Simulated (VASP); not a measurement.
# GdP in VASP: further runs

The runs below take GdP through single point, with PBEsol.

All numbers are computed with VASP 6.6.1; they aren't measurements. Logs are shortened: lines on timing, memory, paths and dates and some standing lists are left out, and cuts for length are marked.

## Step 1: The cell of the first run

It takes space group Fm-3m (No. 225, cubic). The conventional cell has a = 5.740 Å, b = 5.740 Å, c = 5.740 Å, α = 90.00°, β = 90.00°, γ = 90.00°. Gd (site symmetry m-3m) has 6 P at 2.87 Å within 3.8 Å. P (site symmetry m-3m) has 6 Gd at 2.87 Å within 3.8 Å.

## Step 2: Single point, PBEsol, collinear spin, ferromagnetic start

File INCAR:

```
SYSTEM = GdP
ALGO     = Normal         ! electronic algorithm
EDIFF    = 1E-6           ! SCF threshold, eV
ENCUT    = 520            ! plane-wave cutoff, eV
GGA      = PS             ! functional
ISIF     = 2              ! what is computed and relaxed
ISMEAR   = -1             ! smearing method
ISPIN    = 2              ! spin polarisation
LASPH    = .True.         ! aspherical terms in the spheres
LCHARG   = .True.         ! write CHGCAR
LELF     = .True.         ! ELF
LMAXMIX  = 6              ! l up to which the mixer works
LORBIT   = 11             ! projections on sites
LREAL    = .False.        ! projectors in reciprocal space
LVHAR    = .True.       
LWAVE    = .False.        ! write WAVECAR
MAGMOM   = 4.9 0          ! initial moments
NBANDS   = 22             ! bands
NELM     = 150            ! most SCF steps
PREC     = Accurate       ! precision mode
SIGMA    = 0.15           ! smearing width, eV
```

File KPOINTS:

```
k-points
0
Gamma
  10 10 10
  0 0 0
```

File POSCAR:

```
GdP
1.0
    0.0000000000      2.8699380000      2.8699380000
    2.8699380000      0.0000000000      2.8699380000
    2.8699380000      2.8699380000      0.0000000000
Gd P
1 1
Direct
    0.0000000000      0.0000000000      0.0000000000
    0.5000000000      0.5000000000      0.5000000000
```

Potentials or basis: VASP PAW PBE potentials, release 64 (Gd, P).

On the command line:

```sh
$ cat potpaw_PBE.64/Gd/POTCAR potpaw_PBE.64/P/POTCAR > POTCAR
$ mpirun -np 1 vasp_std > vasp.out
```

OUTCAR:

```text
SYSTEM = GdP
   EDIFF = 1E-6
   ENCUT = 520
   GGA = PS
   ISIF = 2
   ISMEAR = -1
   ISPIN = 2
   LASPH = .True.
   LORBIT = 11
   LREAL = .False.
   NELM = 150
   PREC = Accurate

 ion  position               nearest neighbor table
   1  0.000  0.000  0.000-   2 2.87   2 2.87   2 2.87   2 2.87   2 2.87   2 2.87
   2  0.500  0.500  0.500-   1 2.87   1 2.87   1 2.87   1 2.87   1 2.87   1 2.87

  LATTYP: Found a face centered cubic cell.
 ALAT       =     5.7398760000

  Lattice vectors:

 A1 = (   0.0000000000,   2.8699380000,   2.8699380000)
 A2 = (   2.8699380000,   0.0000000000,   2.8699380000)
 A3 = (   2.8699380000,   2.8699380000,   0.0000000000)

Analysis of symmetry for initial positions (statically):
=====================================================================
 Subroutine PRICEL returns:
 Original cell was already a primitive cell.

 Routine SETGRP: Setting up the symmetry group for a
 face centered cubic supercell.

 Subroutine GETGRP returns: Found 48 space group operations
 (whereof 48 operations were pure point group operations)
 out of a pool of 48 trial point group operations.

The static configuration has the point symmetry O_h .

Analysis of symmetry for dynamics (positions and initial velocities):
=====================================================================
 Subroutine PRICEL returns:
 Original cell was already a primitive cell.

 Routine SETGRP: Setting up the symmetry group for a
 face centered cubic supercell.

 Subroutine GETGRP returns: Found 48 space group operations
 (whereof 48 operations were pure point group operations)
 out of a pool of 48 trial point group operations.

The dynamic configuration has the point symmetry O_h .

Analysis of structural, dynamic, and magnetic symmetry:
=====================================================================
 Subroutine PRICEL returns:
 Original cell was already a primitive cell.

 Routine SETGRP: Setting up the symmetry group for a
 face centered cubic supercell.

 Subroutine GETGRP returns: Found 48 space group operations
 (whereof 48 operations were pure point group operations)
 out of a pool of 48 trial point group operations.

The overall configuration has the point symmetry O_h .

 Subroutine INISYM returns: Found 48 space group operations
 (whereof 48 operations are pure point group operations),
 and found     1 'primitive' translations

[... 116 lines left out ...]
  Fermi-wavevector in a.u.,A,eV,Ry     =   1.287562  2.433140 22.555966  1.657817
  Thomas-Fermi vector in A             =   2.419569
   LORBIT       =     11    0 simple, 1 ext, 2 COOP (PROOUT), +10 PAW based schemes
   GGA     = PS    functional components
   LHFCALC =     F    Hartree Fock is set to
   AEXX    =    0.0000 exact exchange contribution
   IVDW    =     0    specifies the selected vdW correction
   LEPSILON=     F    determine dielectric tensor
   LRPA    =     F    only Hartree local field effects (RPA)
 spin polarized calculation
  energy-cutoff  :      520.00
  volume of cell :       47.28
 maximum number of plane-waves:      1295
   NGX = 15   NGY = 15   NGZ = 15

 number of electron      22.9999993 magnetization       6.9725948

 Free energy of the ion-electron system (eV)
  ---------------------------------------------------
  ext. energy  EPLUGINS =         0.00000000
  ---------------------------------------------------
  free energy    TOTEN  =       -21.05901620 eV

  energy without entropy =      -21.03327821  energy(sigma->0) =      -21.04614721

 E-fermi :   3.9093     XC(G=0): -10.4930

 val. band max:        3.8486649639   @ k =   0.4000   0.4000   0.0000
 cond. band min:       3.9531269839   @ k =   0.1000   0.0000   0.0000
 fundamental gap:      0.1044620199
 Fermi energy:         3.9092964473

 spin component 1

 k-point     1 :       0.0000    0.0000    0.0000
  band No.  band energies     occupation
      1     -40.5633      1.00000
      2     -17.8495      1.00000
      3     -17.8495      1.00000
      4     -17.8495      1.00000
      5      -6.2887      1.00000
      6      -0.2393      1.00000
[... 589 lines left out ...]
     21      10.7183      0.00000
     22      13.4178      0.00000

 [... further k-points ...]

 spin component 2

 k-point     1 :       0.0000    0.0000    0.0000
  band No.  band energies     occupation
      1     -37.4599      1.00000
      2     -15.6329      1.00000
      3     -15.6329      1.00000
      4     -15.6329      1.00000
      5      -6.2420      1.00000
      6       3.6668      0.83436
[... 589 lines left out ...]
     21      11.4730      0.00000
     22      13.8540      0.00000

 [... further k-points ...]

------------------------ aborting loop because EDIFF is reached ----------------------------------------

  FORCE on cell =-STRESS in cart. coord.  units (eV):
  Direction    XX          YY          ZZ          XY          YZ          ZX
  --------------------------------------------------------------------------------------
  -------------------------------------------------------------------------------------
  Total       -1.0464131     -1.0464131     -1.0464131      0.0000000      0.0000000     -0.0000000
  in kB      -35.4622436    -35.4622436    -35.4622436      0.0000000      0.0000000     -0.0000000
  external PRESSURE =     -35.4622436 kB  Pullay stress =       0.0000000 kB

 VOLUME and BASIS-vectors are now :
 -----------------------------------------------------------------------------
  energy-cutoff  :      520.00
  volume of cell :       47.28
      direct lattice vectors                 reciprocal lattice vectors
     0.000000000  2.869938000  2.869938000    -0.174219792  0.174219792  0.174219792
     2.869938000  0.000000000  2.869938000     0.174219792 -0.174219792  0.174219792
     2.869938000  2.869938000  0.000000000     0.174219792  0.174219792 -0.174219792

 POSITION                                       TOTAL-FORCE (eV/Angst)
 -----------------------------------------------------------------------------------
      0.00000      0.00000      0.00000         0.000000     -0.000000     -0.000000
      2.86994      2.86994      2.86994        -0.000000      0.000000      0.000000
 -----------------------------------------------------------------------------------
    total drift:                               -0.000000      0.000000      0.000000

  FREE ENERGIE OF THE ION-ELECTRON SYSTEM (eV)
  ---------------------------------------------------
  free  energy   TOTEN  =       -21.0590161994 eV

  energy  without entropy=      -21.0332782145  energy(sigma->0) =      -21.04614721

 total charge

# of ion       s       p       d       f       tot
--------------------------------------------------
    1        2.025   5.607   0.520   6.998  15.150
    2        1.027   1.516   0.000   0.000   2.543
--------------------------------------------------
tot          3.052   7.123   0.520   6.998  17.693

 magnetization (x)

# of ion       s       p       d       f       tot
--------------------------------------------------
    1       -0.005  -0.075   0.073   6.802   6.796
    2       -0.008  -0.052   0.000   0.000  -0.060
--------------------------------------------------
tot         -0.013  -0.126   0.073   6.802   6.736
```

OSZICAR:

```text
N       E                     dE             d eps       ncg     rms          rms(c)
DAV:   1     0.124793183092E+03    0.12479E+03   -0.80087E+03  5822   0.487E+03
DAV:   2     0.115689925859E+01   -0.12364E+03   -0.11046E+03  5872   0.397E+02
DAV:   3    -0.170301161526E+02   -0.18187E+02   -0.17714E+02  6332   0.105E+02
[... 33 lines left out ...]
DAV:  37    -0.210590173395E+02    0.41225E-04   -0.86566E-05  5182   0.377E-01    0.439E-01
DAV:  38    -0.210590412634E+02   -0.23924E-04   -0.37729E-05  5542   0.251E-01    0.319E-01
DAV:  39    -0.210590157878E+02    0.25476E-04   -0.70191E-05  4946   0.335E-01    0.954E-02
DAV:  40    -0.210590154849E+02    0.30295E-06   -0.21017E-05  7678   0.102E-01    0.138E-01
DAV:  41    -0.210590161994E+02   -0.71452E-06   -0.43033E-06  5236   0.970E-03
   1 F= -.21059016E+02 E0= -.21046147E+02  d E =-.257380E-01  mag=     6.9726
```

It took 6.1 min on 1 thread of Oxide Virtual Turin-like, shared host; peak memory 0.22 GiB.

What came out:

```yaml
Free_energy: -21.0590 eV
Pressure: -3.5 GPa
Band_gap_on_the_k_mesh: zero (filled and empty bands overlap)
Net_moment: 6.97 μB per cell
Site_moments: Gd +6.80; P -0.06 μB
Valence_electrons_inside_the_program's_atomic_spheres: Gd 15.15; P 2.54
```

Caveat: the cell stands under tension; the PAW data sets were made with another functional, which shifts forces and pressure a little; spin-orbit coupling is left out, which moves the levels of the heavy elements; a cell with one magnetic atom can't hold antiferromagnetic order, which such compounds often take; semilocal functionals describe open f shells poorly, which spoils levels, moments and volumes. The state reached can hang on the start; a lower one may exist.

## Step 3: Single point, PBEsol, collinear spin, ferromagnetic start

File INCAR:

```
PREC = Accurate
ENCUT = 520
EDIFF = 1E-7
ISMEAR = -1
SIGMA = 0.15
LREAL = False
LASPH = True
NELM = 150
ALGO = Normal
ISIF = 2
LWAVE = False
LCHARG = False
ISPIN = 2
MAGMOM = 4.9 0
LORBIT = 11
LMAXMIX = 6
GGA = PS
NBANDS = 22
```

File KPOINTS:

```
regular mesh
0
Gamma
  10 10 10
```

File POSCAR:

```
GdP
1.0
    0.0000000000      2.8268889300      2.9580128321
    2.8268889300      0.0000000000      2.9580128321
    2.8268889300      2.8268889300      0.0000000000
Gd P
1 1
Direct
    0.0000000000      0.0000000000      0.0000000000
    0.5000000000      0.5000000000      0.5000000000
```

Potentials or basis: VASP PAW PBE potentials, release 64 (Gd, P).

On the command line:

```sh
$ cat potpaw_PBE.64/Gd/POTCAR potpaw_PBE.64/P/POTCAR > POTCAR
$ mpirun -np 1 vasp_std > vasp.out
```

Wall time 21 min (1 thread of Oxide Virtual Turin-like, shared host); peak memory 0.3 GiB.

The run converged. Its results:

```
Free energy                                           : -21.0298 eV
Pressure                                              : -3.2 GPa
Band gap on the k mesh                                : zero (filled and empty bands overlap)
Net moment                                            : 6.97 μB per cell
Site moments                                          : Gd +6.79; P -0.06 μB
Valence electrons inside the program's atomic spheres : Gd 15.15; P 2.54
```

Stress tensor (GPa, compression positive):
```
-1.09  0.00  0.00
 0.00 -1.09  0.00
 0.00  0.00 -7.49
```

Levels at points of the mesh, in eV from the Fermi level:
Spin up:
| k point | band 11 | band 12 | band 13 | band 14 | band 15 | band 16 | band 17 | band 18 | band 19 | band 20 |
| --- | --- | --- | --- | --- | --- | --- | --- | --- | --- | --- |
| (0.00, 0.00, 0.00) | -4.01 | -4.01 | 0.60 | 0.77 | 0.77 | 1.05 | 1.45 | 1.45 | 1.89 | 2.21 |
| (0.50, 0.00, 0.00) | -4.02 | -4.00 | -3.98 | -2.09 | -2.06 | 4.02 | 4.13 | 4.19 | 4.43 | 7.39 |
| (0.50, 0.50, 0.00) | -4.04 | -4.04 | -2.47 | -0.65 | -0.17 | -0.17 | 3.19 | 4.42 | 5.00 | 5.00 |
| (0.50, 0.00, 0.50) | -4.02 | -4.02 | -2.18 | -0.64 | -0.41 | -0.37 | 3.27 | 4.36 | 4.78 | 5.17 |
Spin down:
| k point | band 6 | band 7 | band 8 | band 9 | band 10 | band 11 |
| --- | --- | --- | --- | --- | --- | --- |
| (0.00, 0.00, 0.00) | -0.30 | -0.22 | -0.22 | 1.05 | 1.28 | 1.29 |
| (0.50, 0.00, 0.00) | -4.01 | -1.91 | -1.88 | 1.01 | 1.10 | 1.11 |
| (0.50, 0.50, 0.00) | -2.21 | -0.59 | -0.59 | -0.19 | 1.17 | 1.19 |
| (0.50, 0.00, 0.50) | -1.89 | -0.77 | -0.66 | -0.19 | 1.14 | 1.19 |

Caveat: the cell stands under tension; the PAW data sets were made with another functional, which shifts forces and pressure a little; spin-orbit coupling is left out, which moves the levels of the heavy elements; a cell with one magnetic atom can't hold antiferromagnetic order, which such compounds often take; semilocal functionals describe open f shells poorly, which spoils levels, moments and volumes.
